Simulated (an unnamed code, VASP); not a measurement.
# Cross-check of CaF2 (Fluorite) between VASP and the unnamed code, part 2 of 2

Wanted: the spread between two codes on one cell, functional and k mesh. The cell is taken from a series of VASP runs on this material, whose earlier steps may have relaxed, scaled or displaced it; both programs get it as it stands.

VASP 6.6.1 and the unnamed code.

So far. Step 4 (Differences): The walks stopped with 0.00 GPa left in the unnamed code and -0.02 GPa in VASP; each walk ends within a tolerance, so the volume difference is uncertain by about these residues over the bulk modulus, most in soft cells.

## 5. VASP: zone-centre phonons, PBEsol

Level of this step: PBEsol; plane waves and PAW (Ca_sv, F) (VASP).

Second derivatives magnify differences that forces hide, and they need a tight electronic threshold. The cell compared in this pair holds 39.97 Å³, against 38.01 Å³ for the pair before.

Contents of INCAR:

```
SYSTEM = CaF2
PREC = Accurate
ENCUT = 520
EDIFF = 1E-08
NELM = 100
ISMEAR = 0
SIGMA = 0.03
LREAL = .FALSE.
ALGO = Normal
GGA = PS
NBANDS = 18
LORBIT = 11
LWAVE = .FALSE.
LCHARG = .FALSE.
KPAR = 2
IBRION = 8
LEPSILON = .TRUE.
ISIF = 2
```

Contents of POSCAR:

```
CaF2
1.0
    0.0000000000      2.7137062880      2.7137062880
    2.7137062880      0.0000000000      2.7137062880
    2.7137062880      2.7137062880      0.0000000000
Ca F
1 2
Direct
    0.0000000000      0.0000000000      0.0000000000
    0.7500000000      0.7500000000      0.7500000000
    0.2500000000      0.2500000000      0.2500000000
```

Contents of KPOINTS:

```
Automatic mesh
0
Gamma
8 8 8
0 0 0
```

PAW data sets: Ca_sv and F (PBE family, release 64).

Started as:

```console
$ mpirun -np 2 vasp_std
```

Numbers of over 12 decimals in the logs are rounded to 6 here.

Output:

```text
[banner, memory and clock lines left out]
running    2 mpi-ranks, on    1 nodes
[...]
|                                                                             |
|               ----> ADVICE to this user running VASP <----                  |
|                                                                             |
|     You enforced a specific xc type in the INCAR file but a different       |
|     [... a line on the potential file left out ...]
|     I HOPE YOU KNOW WHAT YOU ARE DOING!                                     |
|                                                                             |

 LDA part: xc-table for (Slater+PW92), standard interpolation
 POSCAR, INCAR and KPOINTS ok, starting setup
[...]
entering main loop
       N       E                     dE             d eps       ncg     rms          rms(c)
DAV:   1     0.219402184880E+03    0.21940E+03   -0.13527E+04  1044   0.135E+03
DAV:   2    -0.790246110976E+01   -0.22730E+03   -0.22053E+03  1284   0.364E+02
[...]
RMM:  28    -0.410260295578E+00   -0.48953E-07   -0.13129E-07  4401   0.568E-05    0.250E-05
 first order change of Fermi-energy   0.61765E-04
 force on displaced ion       1 direction 1 :  -4.624   0.000   0.000
 Born effective charge ion    1 direction 1 :   2.370   0.000   0.000
 Linear response progress:
  Degree of freedom:   2/  2
       N       E                     dE             d eps       ncg     rms          rms(c)
RMM:   1    -0.541074060688E+00   -0.54107E+00    0.52364E-01  6728   0.447E+00
RMM:   2    -0.529841205922E+00    0.11233E-01   -0.15714E-02  5706   0.929E-01    0.834E-02
RMM:   3    -0.531201971925E+00   -0.13608E-02   -0.14335E-03  6905   0.205E-01    0.458E-02
RMM:   4    -0.532974449429E+00   -0.17725E-02   -0.61845E-04  6739   0.130E-01    0.114E-02
[...]
RMM:  14    -0.533087961501E+00   -0.49398E-07    0.35625E-08  8953   0.491E-05    0.544E-06
RMM:  15    -0.533088002021E+00   -0.40521E-07    0.61944E-08  8651   0.249E-05    0.140E-06
RMM:  16    -0.533087997160E+00    0.48617E-08    0.89148E-09  8675   0.126E-05    0.152E-06
 first order change of Fermi-energy   0.37247E-04
 force on displaced ion       2 direction 1 :  -4.698   0.000   0.000
 Born effective charge ion    2 direction 1 :  -1.186   0.000   0.000
 Born effective charges drift removed
 Linear response finished
```

Hardware: 2 MPI ranks of Intel Xeon Platinum 8488C (Sapphire Rapids), shared host.

Parts of OUTCAR (step 5):

```text
  Total       -0.0098370     -0.0098370     -0.0098370      0.0000000      0.0000000      0.0000000
  in kB       -0.3943258     -0.3943258     -0.3943258      0.0000000      0.0000000      0.0000000
  external PRESSURE =      -0.3943258 kB  Pullay stress =       0.0000000 kB

 POSITION                                       TOTAL-FORCE (eV/Angst)
 -----------------------------------------------------------------------------------
      0.00000      0.00000      0.00000         0.000000     -0.000000     -0.000000
      4.07056      4.07056      4.07056        -0.000000     -0.000000     -0.000000
      1.35685      1.35685      1.35685         0.000000      0.000000      0.000000
 -----------------------------------------------------------------------------------
    total drift:                                0.000000     -0.000000      0.000000

 MACROSCOPIC STATIC DIELECTRIC TENSOR (including local field effects in DFT)
 ------------------------------------------------------
           2.311820    -0.000000     0.000000
           0.000000     2.311820     0.000000
          -0.000000     0.000000     2.311820
 ------------------------------------------------------

 MACROSCOPIC STATIC DIELECTRIC TENSOR IONIC CONTRIBUTION
 ------------------------------------------------------
           5.516280     0.000000     0.000000
           0.000000     5.516280     0.000000
           0.000000     0.000000     5.516280
 ------------------------------------------------------

[... 1 part as in an earlier step ...]

[... 1 further part left out ...]
```

## 6. The unnamed code: zone-centre phonons, PBEsol

The same cell, functional and mesh now go to the unnamed code, which takes its cutoff from its data sets.

The cell is taken from a series of VASP runs on this material, whose earlier steps may have relaxed, scaled or displaced it; both programs get it as it stands.

Contents of input.yaml:

```yaml
crystal:
  lattice:
    - [0.0, 2.713706288, 2.713706288]
    - [2.713706288, 0.0, 2.713706288]
    - [2.713706288, 2.713706288, 0.0]
  atoms:
    - { symbol: Ca, position: [0.0, 0.0, 0.0] }
    - { symbol: F, position: [0.75, 0.75, 0.75] }
    - { symbol: F, position: [0.25, 0.25, 0.25] }
hamiltonian:
  xc: pbesol
  pseudopotentials: { kind: paw }
kpoints:
  mp_grid: { grid: [8, 8, 8] }
scf:
  occupations: { method: fixed }
phonons:
  method: dfpt
  qpoints: [[0, 0, 0]]
  dielectric: true
  rigid_motions: translations
```

Started as:

```console
$ dft run input.yaml --threads 4 --pin off --max-ram 9216MiB --backend cpu --events-out ev --progress --plain --runs-dir out
```

Output:

```text
[...]
Crystal: 3 atoms, lattice volume = 39.969 Å³
Basis set: ecut = 420 eV, 749 PW (Γ), exchange–correlation on 54×54×54 points (8 copies of the dense FFT grid, shifted against one another)
Bands: 16, of which v1, the nominal top of the filled ones, is band 12 counted from 1 (11 counted from 0)
Symmetry: 48 space group operations
k-points: 95 of 512 (irreducible under 4 space group operations, time reversal used)
[...]
ω (cm⁻¹)  modes    IR ((D/Å)²/amu)
        246.37      2            13.3364
        316.91      3             0.0000
        462.57      1             6.6682
--- Phonons (arbitrary-q DFPT): 1 explicit q-point ---
  q = [0, 0, 0] (of the zone-centre solve; hermiticity 4.08e-7, symmetrization 2.27e-9): -0.00 -0.00 0.00 246.37 246.37 246.37 316.91 316.91 316.91
  sum rule: each row above includes the acoustic sum rule's correction from the zone centre's row sums; it moved no ω² by more than (1.23 cm⁻¹)²
[key lines of the parts left out:]
SCF converged after 7 iterations
Free energy (F): -3400.887255 eV
Fermi energy:    3.396087 eV
```

Run time: 8.4 s. Hardware: 4 threads of Arm Neoverse V1, shared host; peak memory 0.52 GiB; 32 s of CPU time.

## 7. Comparison

What differs besides the data sets and the points named for the pairs above, as far as they apply: the unnamed code makes its cores anew for this functional, VASP keeps those of its PBE data sets; VASP leaves aspherical gradient terms in its spheres out (LASPH is not set), the unnamed code keeps them. Total energies have different zeros and are not compared.

Compared:

| quantity | unnamed code | VASP | difference |
| --- | --- | --- | --- |
| ε∞ xx | 2.32 | 2.31 | +0.42 % |
| ε∞ yy | 2.32 | 2.31 | +0.42 % |
| ε∞ zz | 2.32 | 2.31 | +0.42 % |
| Born charge of Ca1 (mean of the diagonal) (e) | 2.37 | 2.37 | 0.00 |
| Born charge of F2 (mean of the diagonal) (e) | -1.19 | -1.19 | 0.00 |
| optical mode 1 to 3 (cm⁻¹) | 246.4 | 253.5 | -2.81 % |
| optical mode 4 to 6 (cm⁻¹) | 316.9 | 318.7 | -0.58 % |

Modes are paired by rising frequency and degeneracy, not by their patterns, so a pair may still set unlike modes beside each other.

## 8. What came out

| Item | Value |
| --- | --- |
| difference in volume (relaxation of cell and atoms, LDA) | -0.63 % |
| r.m.s. difference of the optical zone-centre modes, each program's sorted by frequency (zone-centre phonons, PBEsol) | 5.2 cm⁻¹ |
| difference in optical mode 1 to 3 (zone-centre phonons, PBEsol) | -2.8 % |

The difference in volume is -0.63 % (relaxation of cell and atoms, LDA), within the 1.2 % picked in this series as the mark of a large difference, as far as the stopping tolerances let one tell. Among the rows given in per cent, the largest difference of the zone-centre phonons, PBEsol pair is in optical mode 1 to 3, -2.8 %. Such differences can come from data sets, numerical settings and the points named under the comparisons, not from the functional's error against experiment.

[Lines on the potential files, build, host, timing and source positions are cut from VASP's logs without a mark.]

[Logs are printed without paths, hosts, clocks, repeated set-up lines and the standing remarks that a program may print on its own settings, such as how far it seeks lower states.]

[Hosts, paths, dates, database ids (printed as entryN), source tags and the programs' standing remarks are cut or masked in the printed files.]
